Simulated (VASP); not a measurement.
**Which magnetic order does Al2CoO4 take?**

Aim: compare collinear orders of Al2CoO4. The start is a computed cell from the Materials Project.

Calculated with VASP 6.6.1; PBE, DFT+U (Co d 3.5 eV), spin-polarised, from parallel moments; plane waves and PAW (Al, Co, O), in the first sound run; inputs show where later runs differ.

## (1) The starting structure

Symmetry: Fd-3m, No. 227, cubic system. The conventional cell has a = 8.080 Å, b = 8.080 Å, c = 8.080 Å, α = 90.00°, β = 90.00°, γ = 90.00°. Nearest to Al lie 6 O at 1.91 Å. Nearest to Co lie 4 O at 1.95 Å. Nearest to O lie 3 Al at 1.91 Å and 1 Co at 1.95 Å. Farther neighbours and most contacts between anions are not listed.

## (2) Magnetic order, start order ferro

Each run starts from other signs of the moments at the same geometry and cutoff; gentle mixing helps it keep them. Any wave vector in a name is a fraction of the reciprocal vectors of the first cell as typed.

INCAR

```
SYSTEM = Al2CoO4
PREC = Normal
ENCUT = 480
EDIFF = 1E-06
NELM = 150
ISMEAR = -1
SIGMA = 0.02
LREAL = .FALSE.
ALGO = Normal
GGA = PE
NBANDS = 51
ISPIN = 2
MAGMOM = 0 0 0 0 3 3 0 0 0 0 0 0 0 0
LDAU = .TRUE.
LDAUTYPE = 2
LDAUL = -1 2 -1
LDAUU = 0 3.5 0
LDAUJ = 0 0 0
LDAUPRINT = 1
LASPH = .TRUE.
LMAXMIX = 4
LORBIT = 11
LWAVE = .FALSE.
LCHARG = .TRUE.
KPAR = 4
AMIX = 0.2
BMIX = 1E-04
AMIX_MAG = 0.8
BMIX_MAG = 1E-04
```

POSCAR

```
Al2CoO4
1.0
    0.0000000000      4.0402036295      4.0402036295
    4.0402036295      0.0000000000      4.0402036295
    4.0402036295      4.0402036295      0.0000000000
Al Co O
4 2 8
Direct
    0.6250000000      0.1250000000      0.6250000000
    0.1250000000      0.6250000000      0.6250000000
    0.6250000000      0.6250000000      0.1250000000
    0.6250000000      0.6250000000      0.6250000000
    0.0000000000      0.0000000000      0.0000000000
    0.2500000000      0.2500000000      0.2500000000
    0.3894718400      0.8315844900      0.3894718400
    0.8605281600      0.8605281600      0.8605281600
    0.3894718400      0.3894718400      0.8315844900
    0.8315844900      0.3894718400      0.3894718400
    0.4184155100      0.8605281600      0.8605281600
    0.8605281600      0.8605281600      0.4184155100
    0.3894718400      0.3894718400      0.3894718400
    0.8605281600      0.4184155100      0.8605281600
```

KPOINTS

```
Automatic mesh
0
Gamma
6 6 6
0 0 0
```

The projector-augmented-wave data sets are Al, Co and O (PBE family, release 64).

Run with:

```
$ mpirun -np 4 vasp_std
```

What it wrote:

```text
[banner, memory and clock lines left out]
running    4 mpi-ranks, on    1 nodes
 distrk:  each k-point on    1 cores,    4 groups
 distr:  one band on    1 cores,    1 groups

 POSCAR found type information on POSCAR AlCoO
 POSCAR found :  3 types and      14 ions
 LDA part: xc-table for (Slater+PW92), standard interpolation
 POSCAR, INCAR and KPOINTS ok, starting setup
 FFT: planning ... GRIDC
 FFT: planning ... GRID_SOFT
 FFT: planning ... GRID
 WAVECAR not read
 entering main loop
       N       E                     dE             d eps       ncg     rms          rms(c)
DAV:   1     0.797848007231E+03    0.79785E+03   -0.34719E+04  3264   0.149E+03
DAV:   2    -0.529520340300E+01   -0.80314E+03   -0.73668E+03  3658   0.407E+02
DAV:   3    -0.108297618787E+03   -0.10300E+03   -0.10122E+03  3677   0.166E+02
DAV:   4    -0.112176325427E+03   -0.38787E+01   -0.38212E+01  4048   0.346E+01
DAV:   5    -0.112330072869E+03   -0.15375E+00   -0.15320E+00  4277   0.660E+00    0.308E+01
DAV:   6    -0.974243371753E+02    0.14906E+02   -0.54375E+01  4973   0.528E+01    0.254E+01
DAV:   7    -0.991802095374E+02   -0.17559E+01   -0.10700E+01  4392   0.193E+01    0.178E+01
DAV:   8    -0.994330594368E+02   -0.25285E+00   -0.22501E+00  4233   0.967E+00    0.105E+01
DAV:   9    -0.997850869049E+02   -0.35203E+00   -0.37356E-01  4380   0.501E+00    0.352E+00
DAV:  10    -0.998149129655E+02   -0.29826E-01   -0.67825E-02  3858   0.168E+00    0.188E+00
DAV:  11    -0.998298473720E+02   -0.14934E-01   -0.90356E-02  4130   0.182E+00    0.340E-01
DAV:  12    -0.998305155108E+02   -0.66814E-03   -0.92564E-03  4734   0.859E-01    0.193E-01
DAV:  13    -0.998313426739E+02   -0.82716E-03   -0.14498E-03  4196   0.338E-01    0.121E-01
DAV:  14    -0.998314138388E+02   -0.71165E-04   -0.20950E-04  4580   0.122E-01    0.555E-02
DAV:  15    -0.998314457677E+02   -0.31929E-04   -0.80201E-05  4641   0.837E-02    0.165E-02
DAV:  16    -0.998314464616E+02   -0.69389E-06   -0.14876E-05  4188   0.332E-02    0.110E-02
DAV:  17    -0.998314478877E+02   -0.14261E-05   -0.24253E-06  3019   0.175E-02    0.315E-03
DAV:  18    -0.998314479250E+02   -0.37298E-07   -0.11671E-06  2132   0.806E-03
   1 F= -.99831448E+02 E0= -.99831448E+02  d E =-.102059E-11  mag=     6.0000
```

The job ended after 59 s (4 MPI ranks of AMD EPYC 7R43, shared host; peak memory 1.1 GiB; 3.9 min of CPU time).

The logs omit lines about the potential files and the build; timing stands in the text.

From OUTCAR (step 2):

```text
ion  position               nearest neighbor table
   1  0.625  0.125  0.625-   8 1.91  13 1.91  12 1.91   9 1.91  10 1.91  11 1.91   4 2.86   3 2.86
                             2 2.86   3 2.86   4 2.86   2 2.86
   2  0.125  0.625  0.625-   8 1.91  13 1.91  12 1.91   9 1.91   7 1.91  14 1.91   4 2.86   3 2.86
                             1 2.86   1 2.86   3 2.86   4 2.86
   3  0.625  0.625  0.125-   8 1.91  13 1.91  10 1.91  11 1.91   7 1.91  14 1.91   4 2.86   1 2.86
                             2 2.86   4 2.86   1 2.86   2 2.86
   4  0.625  0.625  0.625-   7 1.91   9 1.91  10 1.91  11 1.91  12 1.91  14 1.91   1 2.86   2 2.86
                             3 2.86   3 2.86   1 2.86   2 2.86
   5  0.000  0.000  0.000-  11 1.95  12 1.95  14 1.95   8 1.95
   6  0.250  0.250  0.250-   7 1.95   9 1.95  10 1.95  13 1.95
   7  0.389  0.832  0.389-   4 1.91   3 1.91   2 1.91   6 1.95
   8  0.861  0.861  0.861-   1 1.91   2 1.91   3 1.91   5 1.95
   9  0.389  0.389  0.832-   4 1.91   2 1.91   1 1.91   6 1.95
  10  0.832  0.389  0.389-   4 1.91   3 1.91   1 1.91   6 1.95
  11  0.418  0.861  0.861-   4 1.91   3 1.91   1 1.91   5 1.95
  12  0.861  0.861  0.418-   4 1.91   2 1.91   1 1.91   5 1.95
  13  0.389  0.389  0.389-   1 1.91   2 1.91   3 1.91   6 1.95
  14  0.861  0.418  0.861-   4 1.91   3 1.91   2 1.91   5 1.95

  LATTYP: Found a face centered cubic cell.
 ALAT       =     8.0804072590

 Subroutine GETGRP returns: Found 48 space group operations
 (whereof 24 operations were pure point group operations)

The static configuration has the point symmetry T_d .
 The point group associated with its full space group is O_h .

 Found     16 irreducible k-points:

   k-points           NKPTS =     16   k-points in BZ     NKDIM =     16   number of bands    NBANDS=     51

   dimension x,y,z NGX =    32 NGY =   32 NGZ =   32
   dimension x,y,z NGXF=    64 NGYF=   64 NGZF=   64

   ENCUT  =  480.0 eV  35.28 Ry    5.94 a.u.  10.21 10.21 10.21*2*pi/ulx,y,z

   NELECT =      78.0000    total number of electrons

 k-points in reciprocal lattice and weights: Automatic mesh
   0.00000000  0.00000000  0.00000000       0.005
   0.16666667  0.00000000  0.00000000       0.037
   0.33333333  0.00000000  0.00000000       0.037
   0.50000000  0.00000000  0.00000000       0.019
   0.16666667  0.16666667  0.00000000       0.028
   0.33333333  0.16666667  0.00000000       0.111
   0.50000000  0.16666667  0.00000000       0.111
  -0.33333333  0.16666667  0.00000000       0.111
  -0.16666667  0.16666667  0.00000000       0.056
[...]
-0.33333333  0.33333333  0.16666667       0.111
  -0.33333333  0.50000000  0.16666667       0.056

atom =   5  type =  2  l = 2

 onsite density matrix

spin component  1

  0.9916  0.0000 -0.0000 -0.0000  0.0000
  0.0000  0.9916 -0.0000  0.0000  0.0000
 -0.0000 -0.0000  0.9705  0.0000  0.0000
 -0.0000  0.0000  0.0000  0.9916 -0.0000
  0.0000  0.0000  0.0000 -0.0000  0.9705

spin component  2

  0.1145 -0.0000  0.0000  0.0000  0.0000
 -0.0000  0.1145  0.0000 -0.0000  0.0000
  0.0000  0.0000  0.9652  0.0000  0.0000
  0.0000 -0.0000  0.0000  0.1145  0.0000
  0.0000  0.0000  0.0000  0.0000  0.9652

 occupancies and eigenvectors

  o =  0.1145  v =  0.0000  0.0000  0.0000  0.0000  0.0000  1.0000  0.0000  0.0000  0.0000  0.0000      0.0000  0.0000  0.0000  0.0000  0.0000  0.0000  0.0000  0.0000  0.0000  0.0000
  o =  0.1145  v =  0.0000  0.0000  0.0000  0.0000  0.0000  0.0000  0.0470  0.0000 -0.9989 -0.0000      0.0000  0.0000  0.0000  0.0000  0.0000  0.0000  0.0000  0.0000  0.0000  0.0000
  o =  0.1145  v =  0.0000  0.0000  0.0000  0.0000  0.0000  0.0000 -0.9989  0.0000 -0.0470 -0.0000      0.0000  0.0000  0.0000  0.0000  0.0000  0.0000  0.0000  0.0000  0.0000  0.0000
  o =  0.9652  v =  0.0000  0.0000  0.0000  0.0000  0.0000  0.0000 -0.0000 -0.9933 -0.0000  0.1155      0.0000  0.0000  0.0000  0.0000  0.0000  0.0000  0.0000  0.0000  0.0000  0.0000
  o =  0.9652  v =  0.0000  0.0000  0.0000  0.0000  0.0000  0.0000 -0.0000  0.1155 -0.0000  0.9933      0.0000  0.0000  0.0000  0.0000  0.0000  0.0000  0.0000  0.0000  0.0000  0.0000
  o =  0.9705  v =  0.0000  0.0000 -0.9989  0.0000  0.0473  0.0000  0.0000  0.0000  0.0000  0.0000      0.0000  0.0000  0.0000  0.0000  0.0000  0.0000  0.0000  0.0000  0.0000  0.0000
  o =  0.9705  v =  0.0000 -0.0000  0.0473 -0.0000  0.9989  0.0000  0.0000  0.0000  0.0000  0.0000      0.0000  0.0000  0.0000  0.0000  0.0000  0.0000  0.0000  0.0000  0.0000  0.0000
  o =  0.9916  v =  1.0000  0.0000  0.0000  0.0000  0.0000  0.0000  0.0000  0.0000  0.0000  0.0000      0.0000  0.0000  0.0000  0.0000  0.0000  0.0000  0.0000  0.0000  0.0000  0.0000
  o =  0.9916  v =  0.0000 -0.5387 -0.0000  0.8425 -0.0000  0.0000  0.0000  0.0000  0.0000  0.0000      0.0000  0.0000  0.0000  0.0000  0.0000  0.0000  0.0000  0.0000  0.0000  0.0000
  o =  0.9916  v =  0.0000  0.8425  0.0000  0.5387  0.0000  0.0000  0.0000  0.0000  0.0000  0.0000      0.0000  0.0000  0.0000  0.0000  0.0000  0.0000  0.0000  0.0000  0.0000  0.0000

atom =   6  type =  2  l = 2

 onsite density matrix

spin component  1

  0.9916  0.0000 -0.0000  0.0000  0.0000
  0.0000  0.9916  0.0000  0.0000  0.0000
 -0.0000  0.0000  0.9705 -0.0000 -0.0000
  0.0000  0.0000 -0.0000  0.9916 -0.0000
  0.0000  0.0000 -0.0000 -0.0000  0.9705

spin component  2

  0.1145  0.0000 -0.0000 -0.0000 -0.0000
  0.0000  0.1145 -0.0000 -0.0000  0.0000
 -0.0000 -0.0000  0.9652  0.0000  0.0000
 -0.0000 -0.0000  0.0000  0.1145  0.0000
 -0.0000  0.0000  0.0000  0.0000  0.9652

 occupancies and eigenvectors

  o =  0.1145  v =  0.0000  0.0000  0.0000  0.0000  0.0000  1.0000  0.0000  0.0000  0.0000  0.0000      0.0000  0.0000  0.0000  0.0000  0.0000  0.0000  0.0000  0.0000  0.0000  0.0000
  o =  0.1145  v =  0.0000  0.0000  0.0000  0.0000  0.0000  0.0000  0.0541 -0.0000  0.9985 -0.0000      0.0000  0.0000  0.0000  0.0000  0.0000  0.0000  0.0000  0.0000  0.0000  0.0000
  o =  0.1145  v =  0.0000  0.0000  0.0000  0.0000  0.0000  0.0000 -0.9985 -0.0000  0.0541 -0.0000      0.0000  0.0000  0.0000  0.0000  0.0000  0.0000  0.0000  0.0000  0.0000  0.0000
  o =  0.9652  v =  0.0000  0.0000  0.0000  0.0000  0.0000  0.0000  0.0000 -0.6780  0.0000  0.7351      0.0000  0.0000  0.0000  0.0000  0.0000  0.0000  0.0000  0.0000  0.0000  0.0000
  o =  0.9652  v =  0.0000  0.0000  0.0000  0.0000  0.0000  0.0000 -0.0000 -0.7351 -0.0000 -0.6780      0.0000  0.0000  0.0000  0.0000  0.0000  0.0000  0.0000  0.0000  0.0000  0.0000
  o =  0.9705  v =  0.0000  0.0000  0.9256 -0.0000  0.3786  0.0000  0.0000  0.0000  0.0000  0.0000      0.0000  0.0000  0.0000  0.0000  0.0000  0.0000  0.0000  0.0000  0.0000  0.0000
  o =  0.9705  v =  0.0000 -0.0000  0.3786 -0.0000 -0.9256  0.0000  0.0000  0.0000  0.0000  0.0000      0.0000  0.0000  0.0000  0.0000  0.0000  0.0000  0.0000  0.0000  0.0000  0.0000
  o =  0.9916  v =  0.0000 -0.9989  0.0000 -0.0463  0.0000  0.0000  0.0000  0.0000  0.0000  0.0000      0.0000  0.0000  0.0000  0.0000  0.0000  0.0000  0.0000  0.0000  0.0000  0.0000
  o =  0.9916  v =  0.0000 -0.0463  0.0000  0.9989 -0.0000  0.0000  0.0000  0.0000  0.0000  0.0000      0.0000  0.0000  0.0000  0.0000  0.0000  0.0000  0.0000  0.0000  0.0000  0.0000
  o =  0.9916  v =  1.0000  0.0000  0.0000  0.0000  0.0000  0.0000  0.0000  0.0000  0.0000  0.0000      0.0000  0.0000  0.0000  0.0000  0.0000  0.0000  0.0000  0.0000  0.0000  0.0000

 average (electrostatic) potential at core
       1 -72.2344       2 -72.2344       3 -72.2344       4 -72.2344       5 -81.3797
       6 -81.3797       7 -67.9867       8 -67.9867       9 -67.9867      10 -67.9867
      11 -67.9867      12 -67.9867      13 -67.9867      14 -67.9867

 E-fermi :   6.6023

 spin component 1
 k-point     1 :       0.0000    0.0000    0.0000
  band No.  band energies     occupation
    ...
     38       5.5297      1.00000
     39       5.5297      1.00000
     40       5.9837      1.00000
     41       5.9837      1.00000
     42       5.9838      1.00000
     43       9.9956      0.00000
     44      13.7461      0.00000
     45      13.7461      0.00000
     46      13.7461      0.00000
     47      14.1023      0.00000
    ...

 k-point     2 :       0.1667    0.0000    0.0000
  band No.  band energies     occupation
    ...
     38       5.5188      1.00000
     39       5.5263      1.00000
     40       5.5264      1.00000
     41       5.9397      1.00000
     42       5.9398      1.00000
     43      10.4526      0.00000
     44      13.5084      0.00000
     45      13.9346      0.00000
     46      13.9346      0.00000
     47      14.1771      0.00000
    ...

 k-point     3 :       0.3333    0.0000    0.0000
  band No.  band energies     occupation
    ...
     38       4.8962      1.00000
     39       5.5367      1.00000
     40       5.5368      1.00000
     41       5.8058      1.00000
     42       5.8059      1.00000
     43      11.4144      0.00000
     44      13.0871      0.00000
     45      14.2862      0.00000
     46      14.4365      0.00000
     47      14.4365      0.00000
    ...

 k-point     4 :       0.5000    0.0000    0.0000
  band No.  band energies     occupation
    ...
     38       4.9333      1.00000
     39       5.6340      1.00000
     40       5.6341      1.00000
     41       5.6379      1.00000
     42       5.6380      1.00000
     43      12.2400      0.00000
     44      12.5373      0.00000
     45      14.3489      0.00000
     46      14.7708      0.00000
     47      14.7708      0.00000
    ...

 k-point     5 :       0.1667    0.1667    0.0000
  band No.  band energies     occupation
    ...
     38       5.5389      1.00000
     39       5.5389      1.00000
     40       5.5873      1.00000
     41       5.8273      1.00000
     42       5.8273      1.00000
     43      10.5986      0.00000
     44      13.7034      0.00000
     45      13.9001      0.00000
     46      13.9001      0.00000
     47      14.1661      0.00000
    ...

 k-point     6 :       0.3333    0.1667    0.0000
  band No.  band energies     occupation
    ...
     38       5.0572      1.00000
     39       5.4481      1.00000
     40       5.5563      1.00000
     41       5.6672      1.00000
     42       5.7688      1.00000
     43      11.3725      0.00000
     44      13.4641      0.00000
     45      14.0625      0.00000
     46      14.2870      0.00000
     47      14.6442      0.00000
    ...

  Total        6.1877951      6.1877951      6.1877951     -0.0000000     -0.0000000      0.0000000
  in kB       75.1634570     75.1634570     75.1634570     -0.0000000     -0.0000000      0.0000000
  external PRESSURE =      75.1634570 kB  Pullay stress =       0.0000000 kB

  energy-cutoff  :      480.00
  volume of cell :      131.90
      direct lattice vectors                 reciprocal lattice vectors
     0.000000000  4.040203629  4.040203629    -0.123756139  0.123756139  0.123756139
     4.040203629  0.000000000  4.040203629     0.123756139 -0.123756139  0.123756139
     4.040203629  4.040203629  0.000000000     0.123756139  0.123756139 -0.123756139

 POSITION                                       TOTAL-FORCE (eV/Angst)
 -----------------------------------------------------------------------------------
      3.03015      5.05025      3.03015        -0.000000     -0.000000     -0.000000
      5.05025      3.03015      3.03015        -0.000000     -0.000000     -0.000000
      3.03015      3.03015      5.05025        -0.000000     -0.000000     -0.000000
      5.05025      5.05025      5.05025        -0.000000     -0.000000     -0.000000
      0.00000      0.00000      0.00000        -0.000000     -0.000000     -0.000000
      2.02010      2.02010      2.02010        -0.000000     -0.000000     -0.000000
      4.93332      3.14709      4.93332         0.114112     -0.114112      0.114112
      6.95342      6.95342      6.95342         0.114112      0.114112      0.114112
      4.93332      4.93332      3.14709         0.114112      0.114112     -0.114112
      3.14709      4.93332      4.93332        -0.114112      0.114112      0.114112
      6.95342      5.16719      5.16719         0.114112     -0.114112     -0.114112
      5.16719      5.16719      6.95342        -0.114112     -0.114112      0.114112
      3.14709      3.14709      3.14709        -0.114112     -0.114112     -0.114112
      5.16719      6.95342      5.16719        -0.114112      0.114112     -0.114112
 -----------------------------------------------------------------------------------
    total drift:                                0.000000      0.000000      0.000000

  FREE ENERGIE OF THE ION-ELECTRON SYSTEM (eV)
  ---------------------------------------------------
  free  energy   TOTEN  =       -99.8314479250 eV

  energy  without entropy=      -99.8314479250  energy(sigma->0) =      -99.83144793

 total charge
# of ion       s       p       d       tot
------------------------------------------
    1        0.313   0.403   0.000   0.716
    2        0.313   0.403   0.000   0.716
    3        0.313   0.403   0.000   0.716
    4        0.313   0.403   0.000   0.716
    5        0.354   0.449   7.163   7.967
    6        0.354   0.449   7.163   7.967
    7        1.552   3.608   0.000   5.161
    8        1.552   3.608   0.000   5.161
    9        1.552   3.608   0.000   5.161
   10        1.552   3.608   0.000   5.161
   11        1.552   3.608   0.000   5.161
   12        1.552   3.608   0.000   5.161
   13        1.552   3.608   0.000   5.161
   14        1.552   3.608   0.000   5.161
--------------------------------------------------
tot         14.380  31.376  14.327  60.083

 magnetization (x)
# of ion       s       p       d       tot
------------------------------------------
    1        0.001   0.002   0.000   0.004
    2        0.001   0.002   0.000   0.004
    3        0.001   0.002   0.000   0.004
    4        0.001   0.002   0.000   0.004
    5        0.016   0.050   2.640   2.705
    6        0.016   0.050   2.640   2.705
    7        0.003   0.040   0.000   0.043
    8        0.003   0.040   0.000   0.043
    9        0.003   0.040   0.000   0.043
   10        0.003   0.040   0.000   0.043
   11        0.003   0.040   0.000   0.043
   12        0.003   0.040   0.000   0.043
   13        0.003   0.040   0.000   0.043
   14        0.003   0.040   0.000   0.043
--------------------------------------------------
tot          0.064   0.427   5.279   5.771

[... 6 further parts left out ...]
```

The magnetic state follows from one typed start and may not be the lowest. The gap is read on the k-mesh alone, so it is an upper bound where the band edges lie off the mesh.

Numbers from this step:

```yaml
electronic_cycles: 18
electrons: 78
free_energy_toten: -99.8314 eV
fermi_energy: 6.602 eV
moment_of_the_cell_from_the_last_line_of_the_log: 6 μB
metallic: no
gap_on_the_k_mesh: 3.341 eV
least_direct_gap_on_the_k_mesh: 3.445 eV
```

Spin moment in the PAW sphere by atom:

| atom | spin moment in the PAW sphere (μB) |
| --- | --- |
| Al1 | 0.00 |
| Al2 | 0.00 |
| Al3 | 0.00 |
| Al4 | 0.00 |
| Co5 | 2.71 |
| Co6 | 2.71 |
| O7 | 0.04 |
| O8 | 0.04 |
| O9 | 0.04 |
| O10 | 0.04 |
| O11 | 0.04 |
| O12 | 0.04 |
| O13 | 0.04 |
| O14 | 0.04 |

Force by atom:

| atom | x (eV/Å) | y (eV/Å) | z (eV/Å) | size |
| --- | --- | --- | --- | --- |
| Al1 | 0.000 | 0.000 | 0.000 | 0.000 |
| Al2 | 0.000 | 0.000 | 0.000 | 0.000 |
| Al3 | 0.000 | 0.000 | 0.000 | 0.000 |
| Al4 | 0.000 | 0.000 | 0.000 | 0.000 |
| Co5 | 0.000 | 0.000 | 0.000 | 0.000 |
| Co6 | 0.000 | 0.000 | 0.000 | 0.000 |
| O7 | 0.114 | -0.114 | 0.114 | 0.198 |
| O8 | 0.114 | 0.114 | 0.114 | 0.198 |
| O9 | 0.114 | 0.114 | -0.114 | 0.198 |
| O10 | -0.114 | 0.114 | 0.114 | 0.198 |
| O11 | 0.114 | -0.114 | -0.114 | 0.198 |
| O12 | -0.114 | -0.114 | 0.114 | 0.198 |
| O13 | -0.114 | -0.114 | -0.114 | 0.198 |
| O14 | -0.114 | 0.114 | -0.114 | 0.198 |

Spin density in the ac plane at fractional y = 0.389, with atoms of O within 0.2 Å of it.

Ten even steps from '_' (-0.01 × 1e-1 e/Å³) to '@' (9.01 × 1e-1 e/Å³), each cell a mean:
```
________________________________
________________________________
________________________________
________________________________
________________________________
________________________________
________________________________
________________________________
________________________________
________________________________
________________________________
__..==++::______________________
____==@@++______________________
______====______________________
________..______________________
________________________________
```
Columns run along a (5.7 Å), rows up along c (5.7 Å). Atoms in or near the plane, at fractional coordinates: O at (0.39, 0.83), O at (0.83, 0.39), O at (0.39, 0.39), O at (0.86, 0.86).

(Part 1 of 2 ends here.)

[Lines on the potential files, build, host, timing and source positions are cut from VASP's logs without a mark.]

[Logs are printed without paths, hosts, clocks, repeated set-up lines and the standing remarks that a program may print on its own settings, such as how far it seeks lower states.]

[Hosts, paths, dates, database ids (printed as entryN), source tags and the programs' standing remarks are cut or masked in the printed files.]

[Runs that stopped without an error message from VASP are left out.]

[In band tables of VASP the shares of atoms and orbitals are scaled to a sum of 1 inside the atoms' spheres.]
